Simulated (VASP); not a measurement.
# Ti3Cl in VASP: further runs, part 2 of 2

VASP 6.6.1.

### Step 3. Single point, PBE

Input file INCAR:

```
SYSTEM = Ti3Cl
ALGO = Normal
DIPOL = 0.5 0.5 0.354
EDIFF = 1E-6
ENCUT = 400
GGA = PE
GGA_COMPAT = .FALSE.
IDIPOL = 3
ISIF = 2
ISMEAR = 0
LASPH = .TRUE.
LCHARG = .TRUE.
LDIPOL = .TRUE.
LELF = .TRUE.
LREAL = .FALSE.
LVACPOTAV = .TRUE.
LVHAR = .TRUE.
LWAVE = .FALSE.
NBANDS = 30
NELM = 120
NELMDL = -8
PREC = Accurate
SIGMA = 0.1
```

Input file KPOINTS:

```
k-points
0
G
  9 9 1
  0 0 0
```

Input file POSCAR:

```
Ti3Cl
1.0
    2.9075446952      0.0000000000      0.0000000000
    0.0000000000      2.9075446952      0.0000000000
    0.0000000000      0.0000000000     19.3059824261
Ti Cl
3 1
Direct
    0.5000000000      0.5000000000      0.2071896634
    0.0000000000      0.0000000000      0.3057583540
    0.5000000000      0.5000000000      0.4043297178
    0.8333333333      0.8333333333      0.4995169785
```

Potentials or basis: VASP PAW PBE potentials, release 64 (Ti_sv, Cl).

Launch:

```sh
cat potpaw_PBE.64/Ti_sv/POTCAR potpaw_PBE.64/Cl/POTCAR > POTCAR
mpirun -np 1 vasp_std > vasp.out
```

OUTCAR:

```text
SYSTEM = Ti3Cl
   EDIFF = 1E-6
   ENCUT = 400
   GGA = PE
   ISIF = 2
   ISMEAR = 0
   LASPH = .TRUE.
   LREAL = .FALSE.
   NELM = 120
   NELMDL = -8
   PREC = Accurate

 ion  position               nearest neighbor table
   1  0.500  0.500  0.207-   2 2.80   2 2.80   2 2.80   2 2.80
   2  0.000  0.000  0.306-   1 2.80   1 2.80   1 2.80   1 2.80   3 2.80   3 2.80   3 2.80   3 2.80

   3  0.500  0.500  0.404-   4 2.29   2 2.80   2 2.80   2 2.80   2 2.80
   4  0.833  0.833  0.500-   3 2.29

  LATTYP: Found a simple tetragonal cell.
 ALAT       =     2.9075446952
 C/A-ratio  =     6.6399606713

  Lattice vectors:

 A1 = (   2.9075446952,   0.0000000000,   0.0000000000)
 A2 = (   0.0000000000,   2.9075446952,   0.0000000000)
 A3 = (   0.0000000000,   0.0000000000,  19.3059824261)

Analysis of symmetry for initial positions (statically):
=====================================================================
 Subroutine PRICEL returns:
 Original cell was already a primitive cell.

 Routine SETGRP: Setting up the symmetry group for a
 simple tetragonal supercell.

 Subroutine GETGRP returns: Found  2 space group operations
 (whereof  2 operations were pure point group operations)
 out of a pool of 16 trial point group operations.

The static configuration has the point symmetry C_1h.

Analysis of symmetry for dynamics (positions and initial velocities):
=====================================================================
 Subroutine PRICEL returns:
 Original cell was already a primitive cell.

 Routine SETGRP: Setting up the symmetry group for a
 simple tetragonal supercell.

 Subroutine GETGRP returns: Found  2 space group operations
 (whereof  2 operations were pure point group operations)
 out of a pool of 16 trial point group operations.

The dynamic configuration has the point symmetry C_1h.

 Subroutine INISYM returns: Found  2 space group operations
 (whereof  2 operations are pure point group operations),
 and found     1 'primitive' translations

----------------------------------------------------------------------------------------

                                     Primitive cell

  volume of cell :     163.2092

  direct lattice vectors                    reciprocal lattice vectors
     2.907544695  0.000000000  0.000000000     0.343932804  0.000000000  0.000000000
     0.000000000  2.907544695  0.000000000     0.000000000  0.343932804  0.000000000
     0.000000000  0.000000000 19.305982426     0.000000000  0.000000000  0.051797416

  length of vectors
     2.907544695  2.907544695 19.305982426     0.343932804  0.343932804  0.051797416

  position of ions in fractional coordinates (direct lattice)
     0.500000000  0.500000000  0.207189663
     0.000000000  0.000000000  0.305758354
     0.500000000  0.500000000  0.404329718
     0.833333333  0.833333333  0.499516978

  ion indices of the primitive-cell ions
   primitive index   ion index
                 1           1
                 2           2
                 3           3
                 4           4

----------------------------------------------------------------------------------------

 KPOINTS: k-points

Automatic generation of k-mesh.
[... 24 lines left out ...]
  0.111111  0.000000  0.000000      4.000000
  0.222222  0.000000  0.000000      4.000000
  0.333333  0.000000  0.000000      4.000000
  0.444444  0.000000  0.000000      4.000000
  0.111111  0.111111  0.000000      2.000000
[... 16 lines left out ...]
 -0.333333  0.444444  0.000000      4.000000
  0.444444  0.444444  0.000000      2.000000
   k-points           NKPTS =     25   k-points in BZ     NKDIM =     25   number of bands    NBANDS=     30
   number of dos      NEDOS =    301   number of ions     NIONS =      4
   total plane-waves  NPLWV =  50400
   dimension x,y,z NGX =    20 NGY =   20 NGZ =  126
   dimension x,y,z NGXF=    40 NGYF=   40 NGZF=  252
   ions per type =               3   1
   NGX,Y,Z   is equivalent  to a cutoff of  11.44, 11.44, 10.85 a.u.
   NGXF,Y,Z  is equivalent  to a cutoff of  22.87, 22.87, 21.70 a.u.
 SYSTEM =  Ti3Cl
   PREC   = accura    normal or accurate (medium, high low for compatibility)
   ISTART =      0    job   : 0-new  1-cont  2-samecut
   ICHARG =      2    charge: 1-file 2-atom 10-const
   ISPIN  =      1    spin polarized calculation?
   LNONCOLLINEAR =      F non collinear calculations
   LSORBIT =      F    spin-orbit coupling
   LASPH  =      T    aspherical Exc in radial PAW
   ENCUT  =  400.0 eV  29.40 Ry    5.42 a.u.   4.74  4.74 31.48*2*pi/ulx,y,z
   NELM   =    120;   NELMIN=  2; NELMDL= -8     # of ELM steps
   EDIFF  = 0.1E-05   stopping-criterion for ELM
   LREAL  =      F    real-space projection
   EDIFFG = 0.1E-04   stopping-criterion for IOM
   NSW    =      0    number of steps for IOM
   IBRION =     -1    ionic relax: 0-MD 1-quasi-New 2-CG
   NFREE  =      0    steps in history (QN), initial steepest desc. (CG)
   ISIF   =      2    stress and relaxation
   ISYM   =      2    0-nonsym 1-usesym 2-fastsym
   POTIM  = 0.5000    time-step for ionic-motion
   TEBEG  =    0.0;   TEEND  =   0.0 temperature during run
   PSTRESS=    0.0 pullay stress
   NELECT =      43.0000    total number of electrons
   NUPDOWN=      -1.0000    fix difference up-down
   EMIN   =  10.00;   EMAX   =-10.00  energy-range for DOS
   EFERMI =   0.00;   METHOD = LEGACY
   ISMEAR =     0;   SIGMA  =   0.10  broadening in eV -4-tet -1-fermi 0-gaus
   EFERMI_NEDOS =   21; number of points for ismear=-14 and -15
   IALGO  =     38    algorithm
   IMIX   =      4    mixing-type and parameters
     AMIX     =   0.40;   BMIX     =  1.00
     AMIX_MAG =   1.60;   BMIX_MAG =  1.00
  volume/ion in A,a.u.               =      40.80       275.35
  Fermi-wavevector in a.u.,A,eV,Ry     =   1.049501  1.983269 14.986161  1.101452
  Thomas-Fermi vector in A             =   2.184466
   LORBIT       =      0    0 simple, 1 ext, 2 COOP (PROOUT), +10 PAW based schemes
   GGA     = PE    functional components
   LHFCALC =     F    Hartree Fock is set to
   AEXX    =    0.0000 exact exchange contribution
   IVDW    =     0    specifies the selected vdW correction
   LEPSILON=     F    determine dielectric tensor
   LRPA    =     F    only Hartree local field effects (RPA)
 non-spin polarized calculation
 Gauss-broadening in eV      SIGMA  =   0.10
  energy-cutoff  :      400.00
  volume of cell :      163.21
 maximum number of plane-waves:      2987
   NGX =  9   NGY =  9   NGZ = 63

 dipolmoment           0.000000      0.000000     -0.014970 electrons x Angstroem

 number of electron      43.0000018 magnetization

 dipolmoment           0.000000      0.000000      0.060458 electrons x Angstroem

 Free energy of the ion-electron system (eV)
  ---------------------------------------------------
  ext. energy  EPLUGINS =         0.00000000
  ---------------------------------------------------
  free energy    TOTEN  =       -25.61756738 eV

  energy without entropy =      -25.58004051  energy(sigma->0) =      -25.59880394

 E-fermi :   0.8427     XC(G=0):  -5.5057

 val. band max:        0.8362445922   @ k =   0.0000   0.0000   0.0000
 cond. band min:       0.8772284292   @ k =   0.1111   0.0000   0.0000
 fundamental gap:      0.0409838370
 Fermi energy:         0.8427320184

 k-point     1 :       0.0000    0.0000    0.0000
  band No.  band energies     occupation
      1     -56.1724      2.00000
      2     -55.9367      2.00000
      3     -55.5128      2.00000
      4     -32.5444      2.00000
      5     -32.3479      2.00000
      6     -32.2647      2.00000
[... 781 lines left out ...]
     29       4.1611      0.00000
     30       4.4247      0.00000

 [... further k-points ...]

------------------------ aborting loop because EDIFF is reached ----------------------------------------

  FORCE on cell =-STRESS in cart. coord.  units (eV):
  Direction    XX          YY          ZZ          XY          YZ          ZX
  --------------------------------------------------------------------------------------
  -------------------------------------------------------------------------------------
  Total        2.5904465      2.5904465      1.1146467      0.6735095      0.6806064      0.6806077
  in kB       25.4296568     25.4296568     10.9421612      6.6116464      6.6813143      6.6813269
  external PRESSURE =      20.6004916 kB  Pullay stress =       0.0000000 kB

 VOLUME and BASIS-vectors are now :
 -----------------------------------------------------------------------------
  energy-cutoff  :      400.00
  volume of cell :      163.21
      direct lattice vectors                 reciprocal lattice vectors
     2.907544695  0.000000000  0.000000000     0.343932804  0.000000000  0.000000000
     0.000000000  2.907544695  0.000000000     0.000000000  0.343932804  0.000000000
     0.000000000  0.000000000 19.305982426     0.000000000  0.000000000  0.051797416

 POSITION                                       TOTAL-FORCE (eV/Angst)
 -----------------------------------------------------------------------------------
      1.45377      1.45377      4.00000         0.029459      0.029459      0.038399
      0.00000      0.00000      5.90297        -0.013192     -0.013192     -0.817074
      1.45377      1.45377      7.80598        -0.435519     -0.435519      0.773050
      2.42295      2.42295      9.64367         0.419252      0.419252      0.005625
 -----------------------------------------------------------------------------------
    total drift:                               -0.000298     -0.000298      0.000211

  FREE ENERGIE OF THE ION-ELECTRON SYSTEM (eV)
  ---------------------------------------------------
  free  energy   TOTEN  =       -25.6175673756 eV

  energy  without entropy=      -25.5800405062  energy(sigma->0) =      -25.59880394

 vacuum level on the upper side and lower side of the slab         5.825         4.531
```

OSZICAR:

```text
N       E                     dE             d eps       ncg     rms          rms(c)
DAV:   1     0.463214044658E+03    0.46321E+03   -0.20630E+04  1732   0.120E+03
DAV:   2     0.376565347348E+02   -0.42556E+03   -0.41267E+03  1652   0.406E+02
DAV:   3    -0.220124761021E+02   -0.59669E+02   -0.58114E+02  2636   0.131E+02
[... 21 lines left out ...]
DAV:  25    -0.256174999021E+02   -0.43475E-04   -0.51012E-06  1588   0.108E-02    0.674E-03
DAV:  26    -0.256175357106E+02   -0.35808E-04   -0.31367E-06  1382   0.805E-03    0.882E-03
DAV:  27    -0.256175549939E+02   -0.19283E-04   -0.23952E-06  1282   0.711E-03    0.508E-03
DAV:  28    -0.256175627571E+02   -0.77632E-05   -0.12725E-06  1226   0.609E-03    0.223E-03
DAV:  29    -0.256175669191E+02   -0.41620E-05   -0.58470E-07  1092   0.385E-03    0.852E-04
DAV:  30    -0.256175673756E+02   -0.45650E-06   -0.11220E-07   942   0.205E-03
   1 F= -.25617567E+02 E0= -.25598804E+02  d E =-.375269E-01
```

Wall time 1.8 min (1 thread of Intel Xeon 8481C, shared host); peak memory 0.25 GiB.

Results:

- Free energy: -25.6176 eV
- Largest force: 0.988 eV/Å
- Band gap on the k mesh: zero (an odd number of electrons rules out a gap without spin polarisation)

Forces on the atoms (eV/Å):
```
Ti   0.029  0.029  0.038
Ti  -0.013 -0.013 -0.817
Ti  -0.436 -0.436  0.773
Cl   0.419  0.419  0.006
```

Levels at points of the mesh, in eV from the Fermi level:
| k point | band 20 | band 21 | band 22 | band 23 | band 24 | band 25 |
| --- | --- | --- | --- | --- | --- | --- |
| (0.00, 0.00, 0.00) | -1.27 | -0.43 | -0.01 | 0.77 | 1.03 | 1.03 |

The gap in the log of VASP goes by the Fermi energy; the results here count the filled bands.